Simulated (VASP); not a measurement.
# YSc (P-6m2) in VASP: further runs, part 2 of 2

VASP 6.6.1.

**5. Single point, PBEsol**

Contents of INCAR:

```
SYSTEM = YSc
PREC = Accurate
ENCUT = 520
EDIFF = 1E-6
ISMEAR = 0
SIGMA = 0.1
LREAL = .FALSE.
LASPH = .TRUE.
NELM = 60
ALGO = Normal
ISIF = 2
LWAVE = .FALSE.
LCHARG = .TRUE.
GGA = PS
LELF = .TRUE.
LVHAR = .TRUE.
NBANDS = 18
```

Contents of KPOINTS:

```
Automatic mesh
0
G
  7 7 4
  0 0 0
```

Contents of POSCAR:

```
YSc
1.0
    3.5201660000      0.0000000000      0.0000000000
   -1.7600830000      3.0485530000      0.0000000000
    0.0000000000      0.0000000000      5.4041160000
Y Sc
1 1
Direct
    0.0000000000      0.0000000000      0.0000000000
    0.3333333333      0.6666666667      0.5000000000
```

Potentials or basis: VASP PAW PBE potentials, release 64 (Y_sv, Sc_sv).

Launch:

```console
$ cat potpaw_PBE.64/Y_sv/POTCAR potpaw_PBE.64/Sc_sv/POTCAR > POTCAR
$ mpirun -np 1 vasp_std > vasp.out
```

OUTCAR:

```text
SYSTEM = YSc
   PREC = Accurate
   ENCUT = 520
   EDIFF = 1E-6
   ISMEAR = 0
   LREAL = .FALSE.
   LASPH = .TRUE.
   NELM = 60
   ISIF = 2
   GGA = PS

 ion  position               nearest neighbor table
   1  0.000  0.000  0.000-   2 3.38   2 3.38   2 3.38   2 3.38   2 3.38   2 3.38
   2  0.333  0.667  0.500-   1 3.38   1 3.38   1 3.38   1 3.38   1 3.38   1 3.38

  LATTYP: Found a hexagonal cell.
 ALAT       =     3.5201660000
 C/A-ratio  =     1.5351878292

  Lattice vectors:

 A1 = (   3.5201660000,   0.0000000000,   0.0000000000)
 A2 = (  -1.7600830000,   3.0485530000,   0.0000000000)
 A3 = (   0.0000000000,   0.0000000000,   5.4041160000)

Analysis of symmetry for initial positions (statically):
=====================================================================
 Subroutine PRICEL returns:
 Original cell was already a primitive cell.

 Routine SETGRP: Setting up the symmetry group for a
 hexagonal supercell.

 Subroutine GETGRP returns: Found 12 space group operations
 (whereof 12 operations were pure point group operations)
 out of a pool of 24 trial point group operations.

The static configuration has the point symmetry D_3h.

Analysis of symmetry for dynamics (positions and initial velocities):
=====================================================================
 Subroutine PRICEL returns:
 Original cell was already a primitive cell.

 Routine SETGRP: Setting up the symmetry group for a
 hexagonal supercell.

 Subroutine GETGRP returns: Found 12 space group operations
 (whereof 12 operations were pure point group operations)
 out of a pool of 24 trial point group operations.

The dynamic configuration has the point symmetry D_3h.

 Subroutine INISYM returns: Found 12 space group operations
 (whereof 12 operations are pure point group operations),
 and found     1 'primitive' translations

[... 110 lines left out ...]
   IALGO  =     38    algorithm
   IMIX   =      4    mixing-type and parameters
     AMIX     =   0.40;   BMIX     =  1.00
     AMIX_MAG =   1.60;   BMIX_MAG =  1.00
  volume/ion in A,a.u.               =      29.00       195.68
  Fermi-wavevector in a.u.,A,eV,Ry     =   1.185101  2.239515 19.108884  1.404463
  Thomas-Fermi vector in A             =   2.321301
   LORBIT       =      0    0 simple, 1 ext, 2 COOP (PROOUT), +10 PAW based schemes
   GGA     = PS    functional components
   LHFCALC =     F    Hartree Fock is set to
   AEXX    =    0.0000 exact exchange contribution
   IVDW    =     0    specifies the selected vdW correction
   LEPSILON=     F    determine dielectric tensor
   LRPA    =     F    only Hartree local field effects (RPA)
 non-spin polarized calculation
 Gauss-broadening in eV      SIGMA  =   0.10
  energy-cutoff  :      520.00
  volume of cell :       57.99
 maximum number of plane-waves:      1604
 NGX is ok and might be reduce to    28
   NGX = 13   NGY = 13   NGZ = 21

 number of electron      22.0000002 magnetization

 Free energy of the ion-electron system (eV)
  ---------------------------------------------------
  ext. energy  EPLUGINS =         0.00000000
  ---------------------------------------------------
  free energy    TOTEN  =       -13.32664461 eV

  energy without entropy =      -13.30988799  energy(sigma->0) =      -13.31826630

 E-fermi :   3.1297     XC(G=0):  -9.6943

 val. band max:        3.1261666860   @ k =   0.4286  -0.0000   0.2500
 cond. band min:       3.1776139700   @ k =   0.2857   0.1429   0.2500
 fundamental gap:      0.0514472839
 Fermi energy:         3.1296968770

 k-point     1 :       0.0000    0.0000    0.0000
  band No.  band energies     occupation
      1     -46.3760      2.00000
      2     -39.2101      2.00000
      3     -25.1011      2.00000
      4     -25.0041      2.00000
      5     -25.0041      2.00000
      6     -19.2457      2.00000
[... 481 lines left out ...]
      5     -25.0753      2.00000
      6     -19.3887      2.00000
[... 10 lines left out ...]
     17       6.5351      0.00000
     18       7.6351      0.00000

------------------------ aborting loop because EDIFF is reached ----------------------------------------

  FORCE on cell =-STRESS in cart. coord.  units (eV):
  Direction    XX          YY          ZZ          XY          YZ          ZX
  --------------------------------------------------------------------------------------
  -------------------------------------------------------------------------------------
  Total       -0.9645763     -0.9645762     -0.8669427      0.0000000      0.0000000      0.0000000
  in kB      -26.6480609    -26.6480577    -23.9507666      0.0000000      0.0000000      0.0000000
  external PRESSURE =     -25.7489618 kB  Pullay stress =       0.0000000 kB

 VOLUME and BASIS-vectors are now :
 -----------------------------------------------------------------------------
  energy-cutoff  :      520.00
  volume of cell :       57.99
      direct lattice vectors                 reciprocal lattice vectors
     3.520166000  0.000000000  0.000000000     0.284077512  0.164012238  0.000000000
    -1.760083000  3.048553000  0.000000000     0.000000000  0.328024476  0.000000000
     0.000000000  0.000000000  5.404116000     0.000000000  0.000000000  0.185044140

 POSITION                                       TOTAL-FORCE (eV/Angst)
 -----------------------------------------------------------------------------------
      0.00000      0.00000      0.00000        -0.000000      0.000000      0.000000
     -0.00000      2.03237      2.70206         0.000000     -0.000000      0.000000
 -----------------------------------------------------------------------------------
    total drift:                                0.000000      0.000000     -0.000000

  FREE ENERGIE OF THE ION-ELECTRON SYSTEM (eV)
  ---------------------------------------------------
  free  energy   TOTEN  =       -13.3266446121 eV

  energy  without entropy=      -13.3098879897  energy(sigma->0) =      -13.31826630
```

OSZICAR:

```text
N       E                     dE             d eps       ncg     rms          rms(c)
DAV:   1     0.213581025748E+03    0.21358E+03   -0.11303E+04   864   0.124E+03
DAV:   2    -0.347611314388E+01   -0.21706E+03   -0.21406E+03   896   0.384E+02
DAV:   3    -0.139469158603E+02   -0.10471E+02   -0.10215E+02  1290   0.837E+01
DAV:   4    -0.145612851847E+02   -0.61437E+00   -0.61124E+00  1386   0.173E+01
DAV:   5    -0.145761791318E+02   -0.14894E-01   -0.14885E-01  1320   0.198E+00    0.292E+01
DAV:   6    -0.136382200193E+02    0.93796E+00   -0.73832E+00  1316   0.171E+01    0.102E+01
DAV:   7    -0.135646733474E+02    0.73547E-01   -0.60267E+00  1310   0.818E+00    0.128E+01
DAV:   8    -0.133356996514E+02    0.22897E+00   -0.16435E+00  1326   0.760E+00    0.211E+00
DAV:   9    -0.133388710804E+02   -0.31714E-02   -0.18659E-01  1260   0.389E+00    0.714E-01
DAV:  10    -0.133266204404E+02    0.12251E-01   -0.79905E-02  1284   0.162E+00    0.126E-01
DAV:  11    -0.133266489629E+02   -0.28523E-04   -0.10268E-03  1220   0.216E-01    0.565E-02
DAV:  12    -0.133266431505E+02    0.58123E-05   -0.75318E-05  1274   0.441E-02    0.317E-02
DAV:  13    -0.133266444197E+02   -0.12691E-05   -0.10794E-05  1276   0.221E-02    0.330E-03
DAV:  14    -0.133266446121E+02   -0.19242E-06   -0.91368E-07   566   0.993E-03
   1 F= -.13326645E+02 E0= -.13318266E+02  d E =-.167566E-01
```

Run time: 52 s. Hardware: 1 thread of Intel Xeon 8259CL, shared host; peak memory 0.21 GiB.

Results:

| Item | Value |
| --- | --- |
| Free energy | -13.3266 eV |
| Pressure | -2.6 GPa |
| Band gap on the k mesh | zero (bands 11 and 12 overlap by 1.37 eV) |

Levels at points of the mesh, in eV from the Fermi level:
| k point | band 8 | band 9 | band 10 | band 11 | band 12 | band 13 | band 14 | band 15 |
| --- | --- | --- | --- | --- | --- | --- | --- | --- |
| (0.00, 0.00, 0.00) | -22.10 | -4.88 | -1.74 | 0.89 | 1.46 | 1.46 | 1.90 | 2.12 |
| (0.00, 0.00, 0.50) | -22.10 | -3.43 | -3.27 | 0.91 | 1.06 | 1.34 | 1.34 | 1.50 |

Caveat: the PAW data sets were made with another functional, which shifts forces and pressure a little.

**6. Single point, PBEsol**

Contents of INCAR:

```
SYSTEM = YSc
PREC = Accurate
ENCUT = 520
EDIFF = 1E-6
ISMEAR = 0
SIGMA = 0.1
LREAL = .False.
LASPH = .True.
NELM = 80
ALGO = Normal
ISIF = 2
LWAVE = .False.
LCHARG = .False.
GGA = PS
NBANDS = 18
```

Contents of KPOINTS:

```
regular mesh
0
Gamma
  9 9 5
  0 0 0
```

POSCAR is that of step 5.

Potentials or basis: VASP PAW PBE potentials, release 64 (Y_sv, Sc_sv).

Launch:

```console
$ cat potpaw_PBE.64/Y_sv/POTCAR potpaw_PBE.64/Sc_sv/POTCAR > POTCAR
$ mpirun -np 1 vasp_std > vasp.out
```

Run time: 67 s. Hardware: 1 thread of Intel Xeon 8259CL, shared host; peak memory 0.22 GiB.

It converged, with:

| Quantity | Value |
| --- | --- |
| Free energy | -13.3138 eV |
| Pressure | -2.5 GPa |
| Band gap on the k mesh | zero (bands 11 and 12 overlap by 1.42 eV) |

Stress tensor (GPa, compression positive):
```
-2.64  0.00  0.00
 0.00 -2.64  0.00
 0.00  0.00 -2.13
```

Levels at points of the mesh, in eV from the Fermi level:
```csv
k point,band 9,band 10,band 11,band 12,band 13,band 14
"(0.00, 0.00, 0.00)",-4.87,-1.74,0.89,1.47,1.47,1.90
```

Caveat: the PAW data sets were made with another functional, which shifts forces and pressure a little.

**7. Summary**

| k mesh | gap on the mesh (eV) | pressure (GPa) |
| --- | --- | --- |
| 3 × 3 × 2 | none | -3.0 |
| 5 × 5 × 3 | none | -2.4 |
| 6 × 6 × 4 | none | -2.5 |
| 7 × 7 × 4 | none | -2.6 |
| 9 × 9 × 5 | none | -2.5 |

Alike in all rows: task single point; level PBEsol; potentials or basis VASP PAW PBE potentials, release 64 (Y_sv, Sc_sv); no spin polarisation; cell as given; cutoff (eV) 520; smearing gaussian 0.1 eV.

Caveats: some runs use coarse meshes; the PAW data sets were made with another functional, which shifts forces and pressure a little.

Total energies depend on the potentials used, so only differences within one code and one set of settings carry meaning.
